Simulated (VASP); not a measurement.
# Si2Ni: structure and properties in VASP

What structure and properties does optB86b-vdW + U give Si2Ni, and how near are they to the measured ones? The steps: magnetic order: ferromagnetic, magnetic order: antiferromagnetic, q = (0, 0, 1/2), magnetic order: antiferromagnetic, q = (1/2, 1/2, 0), the orders side by side, full relaxation (optB86b-vdW + U), second relaxation, single point with fields (optB86b-vdW + U), bands along the symmetry lines (optB86b-vdW + U), density of states (optB86b-vdW + U), optical spectrum (optB86b-vdW + U) and zone-centre phonons (optB86b-vdW + U). The start is a cell from a database of measured crystal structures.

Calculated with VASP 6.6.1; optB86b-vdW, DFT+U (Ni d 5 eV), spin-polarised from a ferromagnetic start (one magnetic atom a cell); plane waves and PAW (Si, Ni), in the first sound run; inputs show where later runs differ.

**What experiment says.**

For NiSi2, cubic Fm-3m (bulk crystal), “Metallic Nickel Silicides: Experiments and Theory for NiSi and First Principles Calculations for Other Phases” (2016, arxiv:1602.05840) quotes earlier work: lattice constant a (cubic lattice parameter) 5.406 Å [literature experimental value used as calculation input].

## 1. Set-up

The structure is cubic, space group Fm-3m (No. 225). The conventional cell has a = 5.406 Å, b = 5.406 Å, c = 5.406 Å, α = 90.00°, β = 90.00°, γ = 90.00°. Nearest to Si lie 4 Ni at 2.34 Å. Nearest to Ni lie 8 Si at 2.34 Å. Farther neighbours are not listed.

Coordinates:

```cif
data_structure
_symmetry_space_group_name_H-M 'Fm-3m'
_symmetry_Int_Tables_number 225
_cell_length_a 5.4060
_cell_length_b 5.4060
_cell_length_c 5.4060
_cell_angle_alpha 90.000
_cell_angle_beta 90.000
_cell_angle_gamma 90.000
_cell_volume 157.99
loop_
_atom_site_label
_atom_site_type_symbol
_atom_site_symmetry_multiplicity
_atom_site_Wyckoff_symbol
_atom_site_fract_x
_atom_site_fract_y
_atom_site_fract_z
_atom_site_occupancy
Si1 Si 8 c 0.25000 0.75000 0.75000 1
Ni1 Ni 4 a 0.00000 0.00000 0.00000 1
```

## 2. Magnetic order: ferromagnetic

The properties of a magnet depend on its order, so a few collinear patterns are compared first on the cell as listed, beginning with all moments parallel. optB86b-vdW pairs nonlocal correlation with a less repulsive exchange of B86b form. LUSE_VDW switches on a nonlocal correlation term for dispersion. A Hubbard U penalises fractional filling of the localised shell, which semilocal functionals favour.

INCAR

```
SYSTEM = Si2Ni
PREC = Accurate
ENCUT = 400
EDIFF = 1E-06
NELM = 100
ISMEAR = 0
SIGMA = 0.05
LREAL = .FALSE.
ALGO = Normal
GGA = MK
AGGAC = 0
LUSE_VDW = .TRUE.
PARAM1 = 0.1234
PARAM2 = 1
LASPH = .TRUE.
NBANDS = 17
ISPIN = 2
MAGMOM = 0 0 1
LDAU = .TRUE.
LDAUTYPE = 2
LDAUL = -1 2
LDAUU = 0 5
LDAUJ = 0 0
LDAUPRINT = 1
LMAXMIX = 4
LORBIT = 11
LWAVE = .FALSE.
LCHARG = .FALSE.
KPAR = 8
ISIF = 2
```

POSCAR

```
Si2Ni
1.0
    0.0000000000      2.7030000000      2.7030000000
    2.7030000000      0.0000000000      2.7030000000
    2.7030000000      2.7030000000      0.0000000000
Si Ni
2 1
Direct
    0.2500000000      0.2500000000      0.2500000000
    0.7500000000      0.7500000000      0.7500000000
    0.0000000000      0.0000000000      0.0000000000
```

KPOINTS

```
Automatic mesh
0
Gamma
7 7 7
0 0 0
```

The projector-augmented-wave data sets are Si and Ni (PBE family, release 64).

Run with:

```bash
> mpirun -np 8 vasp_std
```

The log of the run:

```text
[banner, memory and clock lines left out]
running    8 mpi-ranks, on    1 nodes
 distrk:  each k-point on    1 cores,    8 groups
 distr:  one band on    1 cores,    1 groups

 POSCAR found type information on POSCAR SiNi
 POSCAR found :  2 types and       3 ions
|                                                                             |
|           W    W    AA    RRRRR   N    N  II  N    N   GGGG   !!!           |
|           W    W   A  A   R    R  NN   N  II  NN   N  G    G  !!!           |
|           W    W  A    A  R    R  N N  N  II  N N  N  G       !!!           |
|           W WW W  AAAAAA  RRRRR   N  N N  II  N  N N  G  GGG   !            |
|           WW  WW  A    A  R   R   N   NN  II  N   NN  G    G                |
|           W    W  A    A  R    R  N    N  II  N    N   GGGG   !!!           |
|                                                                             |
|     For optimal performance we recommend to set                             |
|       NCORE = 2 up to number-of-cores-per-socket                            |
|     NCORE specifies how many cores store one orbital (NPAR=cpu/NCORE).      |
|     This setting can greatly improve the performance of VASP for DFT.       |
|     The default, NCORE=1 might be grossly inefficient on modern             |
|     multi-core architectures or massively parallel machines. Do your        |
|     Unfortunately you need to use the default for GW and RPA                |
|     calculations (for HF NCORE is supported but not extensively tested      |
|     yet).                                                                   |
|                                                                             |

|                                                                             |
|               ----> ADVICE to this user running VASP <----                  |
|                                                                             |
|     You have switched on vdW-DFT.                                           |
|     This routine was written and supplied by Jiri Klimes. We recommend      |
|     that you carefully read and cite the following publications:            |
|       J. Klimes, D.R. Bowler, A. Michelides                                 |
|          J. Phys.: Cond Matt. 22 022201 (2010)                              |
|       J. Klimes, D.R. Bowler, A. Michelides                                 |
|          Phys. Rev. B. 83, 195131 (2011)                                    |
|     and references therein.                                                 |
|                                                                             |

|                                                                             |
|               ----> ADVICE to this user running VASP <----                  |
|                                                                             |
|     You enforced a specific xc type in the INCAR file but a different       |
|     [... a line on the potential file left out ...]
|     I HOPE YOU KNOW WHAT YOU ARE DOING!                                     |
|                                                                             |

 LDA part: xc-table for (Slater+PW92), standard interpolation
 POSCAR, INCAR and KPOINTS ok, starting setup
 FFT: planning ... GRIDC
 FFT: planning ... GRID_SOFT
 FFT: planning ... GRID
 WAVECAR not read
 entering main loop
       N       E                     dE             d eps       ncg     rms          rms(c)
DAV:   1     0.656315552427E+02    0.65632E+02   -0.63172E+03  1384   0.853E+02
DAV:   2    -0.707493988338E+01   -0.72706E+02   -0.66545E+02  1525   0.184E+02
DAV:   3    -0.101407074886E+02   -0.30658E+01   -0.30299E+01  1627   0.443E+01
DAV:   4    -0.101829373758E+02   -0.42230E-01   -0.42181E-01  1641   0.480E+00
DAV:   5    -0.101837717614E+02   -0.83439E-03   -0.83432E-03  1656   0.697E-01    0.127E+01
DAV:   6    -0.111977578414E+02   -0.10140E+01   -0.99314E+00  1438   0.747E+01    0.111E+01
DAV:   7    -0.962478158856E+01    0.15730E+01   -0.37474E+00  1670   0.516E+01    0.344E+00
DAV:   8    -0.958931827899E+01    0.35463E-01   -0.25522E-01  1533   0.391E+00    0.153E+00
DAV:   9    -0.957936667948E+01    0.99516E-02   -0.49800E-02  1683   0.483E+00    0.468E-01
DAV:  10    -0.957992224048E+01   -0.55556E-03   -0.27104E-03  1525   0.502E-01    0.213E-01
DAV:  11    -0.958013299283E+01   -0.21075E-03   -0.45057E-04  1572   0.358E-01    0.880E-02
DAV:  12    -0.958019528037E+01   -0.62288E-04   -0.16400E-04  1533   0.270E-01    0.269E-02
DAV:  13    -0.958019814643E+01   -0.28661E-05   -0.21497E-05  1673   0.622E-02    0.107E-02
DAV:  14    -0.958019861881E+01   -0.47238E-06   -0.44229E-06  1452   0.442E-02
   1 F= -.95801986E+01 E0= -.95788399E+01  d E =-.271744E-02  mag=     0.0184
```

It took 28 s on 8 MPI ranks of Intel Xeon Platinum 8488C (Sapphire Rapids), shared host; peak memory 2.7 GiB.

The logs omit lines about the potential files and the build; timing stands in the text.

OUTCAR, selected parts (step 2):

```text
ion  position               nearest neighbor table
   1  0.250  0.250  0.250-   3 2.34   3 2.34   3 2.34   3 2.34   2 2.70   2 2.70   2 2.70   2 2.70
                             2 2.70   2 2.70
   2  0.750  0.750  0.750-   3 2.34   3 2.34   3 2.34   3 2.34   1 2.70   1 2.70   1 2.70   1 2.70
                             1 2.70   1 2.70
   3  0.000  0.000  0.000-   2 2.34   1 2.34   2 2.34   1 2.34   2 2.34   2 2.34   1 2.34   1 2.34

  LATTYP: Found a face centered cubic cell.
 ALAT       =     5.4060000000

 Subroutine GETGRP returns: Found 48 space group operations
 (whereof 48 operations were pure point group operations)

The static configuration has the point symmetry O_h .

 Found     20 irreducible k-points:

   k-points           NKPTS =     20   k-points in BZ     NKDIM =     20   number of bands    NBANDS=     17

   dimension x,y,z NGX =    28 NGY =   28 NGZ =   28
   dimension x,y,z NGXF=    56 NGYF=   56 NGZF=   56

   ENCUT  =  400.0 eV  29.40 Ry    5.42 a.u.   6.23  6.23  6.23*2*pi/ulx,y,z

   NELECT =      18.0000    total number of electrons

 k-points in reciprocal lattice and weights: Automatic mesh
   0.00000000  0.00000000  0.00000000       0.003
   0.14285714  0.00000000  0.00000000       0.023
   0.28571429  0.00000000  0.00000000       0.023
   0.42857143  0.00000000  0.00000000       0.023
   0.14285714  0.14285714  0.00000000       0.017
   0.28571429  0.14285714  0.00000000       0.070
   0.42857143  0.14285714  0.00000000       0.070
  -0.42857143  0.14285714  0.00000000       0.070
  -0.28571429  0.14285714  0.00000000       0.070
[...]
-0.42857143  0.42857143  0.14285714       0.070
  -0.28571429  0.42857143  0.14285714       0.070

atom =   3  type =  2  l = 2

 onsite density matrix

spin component  1

  0.8572  0.0000 -0.0000  0.0000 -0.0000
  0.0000  0.8572  0.0000  0.0000 -0.0000
 -0.0000  0.0000  0.9099  0.0000  0.0000
  0.0000  0.0000  0.0000  0.8572 -0.0000
 -0.0000 -0.0000  0.0000 -0.0000  0.9099

spin component  2

  0.8533  0.0000 -0.0000  0.0000 -0.0000
  0.0000  0.8533  0.0000  0.0000 -0.0000
 -0.0000  0.0000  0.9095  0.0000  0.0000
  0.0000  0.0000  0.0000  0.8533 -0.0000
 -0.0000 -0.0000  0.0000 -0.0000  0.9095

 occupancies and eigenvectors

  o =  0.8533  v =  0.0000  0.0000  0.0000  0.0000  0.0000  1.0000  0.0000  0.0000  0.0000  0.0000      0.0000  0.0000  0.0000  0.0000  0.0000  0.0000  0.0000  0.0000  0.0000  0.0000
  o =  0.8533  v =  0.0000  0.0000  0.0000  0.0000  0.0000  0.0000  0.7895  0.0000 -0.6137 -0.0000      0.0000  0.0000  0.0000  0.0000  0.0000  0.0000  0.0000  0.0000  0.0000  0.0000
  o =  0.8533  v =  0.0000  0.0000  0.0000  0.0000  0.0000  0.0000 -0.6137 -0.0000 -0.7895 -0.0000      0.0000  0.0000  0.0000  0.0000  0.0000  0.0000  0.0000  0.0000  0.0000  0.0000
  o =  0.8572  v =  1.0000  0.0000  0.0000  0.0000  0.0000  0.0000  0.0000  0.0000  0.0000  0.0000      0.0000  0.0000  0.0000  0.0000  0.0000  0.0000  0.0000  0.0000  0.0000  0.0000
  o =  0.8572  v =  0.0000  0.8606 -0.0000  0.5093  0.0000  0.0000  0.0000  0.0000  0.0000  0.0000      0.0000  0.0000  0.0000  0.0000  0.0000  0.0000  0.0000  0.0000  0.0000  0.0000
  o =  0.8572  v =  0.0000  0.5093 -0.0000 -0.8606  0.0000  0.0000  0.0000  0.0000  0.0000  0.0000      0.0000  0.0000  0.0000  0.0000  0.0000  0.0000  0.0000  0.0000  0.0000  0.0000
  o =  0.9095  v =  0.0000  0.0000  0.0000  0.0000  0.0000  0.0000  0.0000 -0.9940  0.0000  0.1098      0.0000  0.0000  0.0000  0.0000  0.0000  0.0000  0.0000  0.0000  0.0000  0.0000
  o =  0.9095  v =  0.0000  0.0000  0.0000  0.0000  0.0000  0.0000  0.0000  0.1098 -0.0000  0.9940      0.0000  0.0000  0.0000  0.0000  0.0000  0.0000  0.0000  0.0000  0.0000  0.0000
  o =  0.9099  v =  0.0000 -0.0000 -0.9838 -0.0000  0.1793  0.0000  0.0000  0.0000  0.0000  0.0000      0.0000  0.0000  0.0000  0.0000  0.0000  0.0000  0.0000  0.0000  0.0000  0.0000
  o =  0.9099  v =  0.0000  0.0000 -0.1793 -0.0000 -0.9838  0.0000  0.0000  0.0000  0.0000  0.0000      0.0000  0.0000  0.0000  0.0000  0.0000  0.0000  0.0000  0.0000  0.0000  0.0000

 average (electrostatic) potential at core
       1 -80.1602       2 -80.1602       3 -81.0668

 E-fermi :   9.9451

 spin component 1
 k-point     1 :       0.0000    0.0000    0.0000
  band No.  band energies     occupation
    ...
      2       4.5775      1.00000
      3       4.5775      1.00000
      4       4.5775      1.00000
      5       5.9283      1.00000
      6       5.9283      1.00000
      7       9.9657      0.27990
      8      11.7456      0.00000
      9      11.7456      0.00000
     10      11.7456      0.00000
     11      12.8133      0.00000
    ...

 k-point     2 :       0.1429    0.0000    0.0000
  band No.  band energies     occupation
    ...
      3       4.6712      1.00000
      4       4.6712      1.00000
      5       5.8930      1.00000
      6       5.8930      1.00000
      7       8.9953      1.00000
      8      10.9456      0.00000
      9      10.9456      0.00000
     10      10.9708      0.00000
     11      13.2720      0.00000
     12      13.2720      0.00000
    ...

 k-point     3 :       0.2857    0.0000    0.0000
  band No.  band energies     occupation
    ...
      5       5.9125      1.00000
      6       5.9125      1.00000
      7       7.1312      1.00000
      8       9.9048      0.87310
      9       9.9048      0.87310
     10      11.5448      0.00000
     11      12.3908      0.00000
     12      12.3908      0.00000
     13      13.5404      0.00000
     14      16.3116      0.00000
    ...

 k-point     4 :       0.4286    0.0000    0.0000
  band No.  band energies     occupation
    ...
      5       6.1146      1.00000
      6       6.1146      1.00000
      7       6.2039      1.00000
      8       9.1018      1.00000
      9       9.1018      1.00000
     10      11.9015      0.00000
     11      11.9015      0.00000
     12      12.0078      0.00000
     13      12.9301      0.00000
     14      18.7615      0.00000
    ...

 k-point     5 :       0.1429    0.1429    0.0000
  band No.  band energies     occupation
    ...
      5       5.7224      1.00000
      6       5.9956      1.00000
      7       9.6928      1.00000
      8       9.8040      0.99997
      9       9.8040      0.99997
     10      11.0175      0.00000
     11      13.0276      0.00000
     12      13.1374      0.00000
     13      15.0583      0.00000
     14      15.0583      0.00000
    ...

 k-point     6 :       0.2857    0.1429    0.0000
  band No.  band energies     occupation
    ...
      5       5.5521      1.00000
      6       6.0596      1.00000
      7       7.6327      1.00000
      8       8.8824      1.00000
      9       9.4607      1.00000
     10      10.4993      0.00000
     11      13.3285      0.00000
     12      13.7859      0.00000
     13      14.3076      0.00000
     14      15.0890      0.00000
    ...

Total vdW correction in eV:      2.6046468

  Total       -0.9089773     -0.9089773     -0.9089773     -0.0000000     -0.0000000     -0.0000000
  in kB      -36.8718992    -36.8718992    -36.8718992     -0.0000000     -0.0000000     -0.0000000
  external PRESSURE =     -36.8718992 kB  Pullay stress =       0.0000000 kB

  energy-cutoff  :      400.00
  volume of cell :       39.50
      direct lattice vectors                 reciprocal lattice vectors
     0.000000000  2.703000000  2.703000000    -0.184979652  0.184979652  0.184979652
     2.703000000  0.000000000  2.703000000     0.184979652 -0.184979652  0.184979652
     2.703000000  2.703000000  0.000000000     0.184979652  0.184979652 -0.184979652

 POSITION                                       TOTAL-FORCE (eV/Angst)
 -----------------------------------------------------------------------------------
      1.35150      1.35150      1.35150        -0.000000     -0.000000      0.000000
      4.05450      4.05450      4.05450         0.000000      0.000000      0.000000
      0.00000      0.00000      0.00000        -0.000000     -0.000000     -0.000000
 -----------------------------------------------------------------------------------
    total drift:                               -0.000000     -0.000000      0.000000

  FREE ENERGIE OF THE ION-ELECTRON SYSTEM (eV)
  ---------------------------------------------------
  free  energy   TOTEN  =        -9.5801986188 eV

  energy  without entropy=       -9.5774811817  energy(sigma->0) =       -9.57883990

Total vdW correction in eV:      2.6047599

 total charge
# of ion       s       p       d       tot
------------------------------------------
    1        0.742   0.837   0.000   1.578
    2        0.742   0.837   0.000   1.578
    3        0.536   0.758   8.730  10.023
--------------------------------------------------
tot          2.019   2.431   8.730  13.180

 magnetization (x)
# of ion       s       p       d       tot
------------------------------------------
    1        0.002   0.000   0.000   0.002
    2        0.002   0.000   0.000   0.002
    3       -0.000   0.000   0.012   0.012
--------------------------------------------------
tot          0.003   0.001   0.012   0.016

[... 6 further parts left out ...]
```

The k-mesh is coarse for a metal. A U on the itinerant d states of such a compound is hard to justify; it moves the bands at the Fermi level. The PAW data sets were made with PBE, which is usual practice but a small mismatch for other functionals. At this level the cell is under a tension of 3.7 GPa, so at these settings it is away from equilibrium.

This step gave:

```yaml
scf_cycles: 14
electrons: 18
bands: 17
irreducible_k_points: 20
symmetry_operations: 48
free_energy_toten: -9.580 eV
energy_at_zero_smearing: -9.579 eV
fermi_energy: 9.945 eV
pressure: -3.687 GPa
moment_of_the_cell_from_the_last_line_of_the_log: 0.0184 μB
metallic: yes
```

Spin moment in the PAW sphere by atom:

```tsv
atom	spin moment in the PAW sphere (μB)
Si1	0.0020
Si2	0.0020
Ni3	0.0120
```

The moments fall under 0.1 μB, and the mesh shows no gap.

[end of part 1 of 8]

[Lines on the potential files, build, host, timing and source positions are cut from VASP's logs without a mark.]

[Logs are printed without paths, hosts, clocks, repeated set-up lines and the standing remarks that a program may print on its own settings, such as how far it seeks lower states.]

[Hosts, paths, dates, database ids (printed as entryN), source tags and the programs' standing remarks are cut or masked in the printed files.]

[A measured line is paired with the nearest computed mode of its activity, which favours agreement.]

[In band tables of VASP the shares of atoms and orbitals are scaled to a sum of 1 inside the atoms' spheres.]
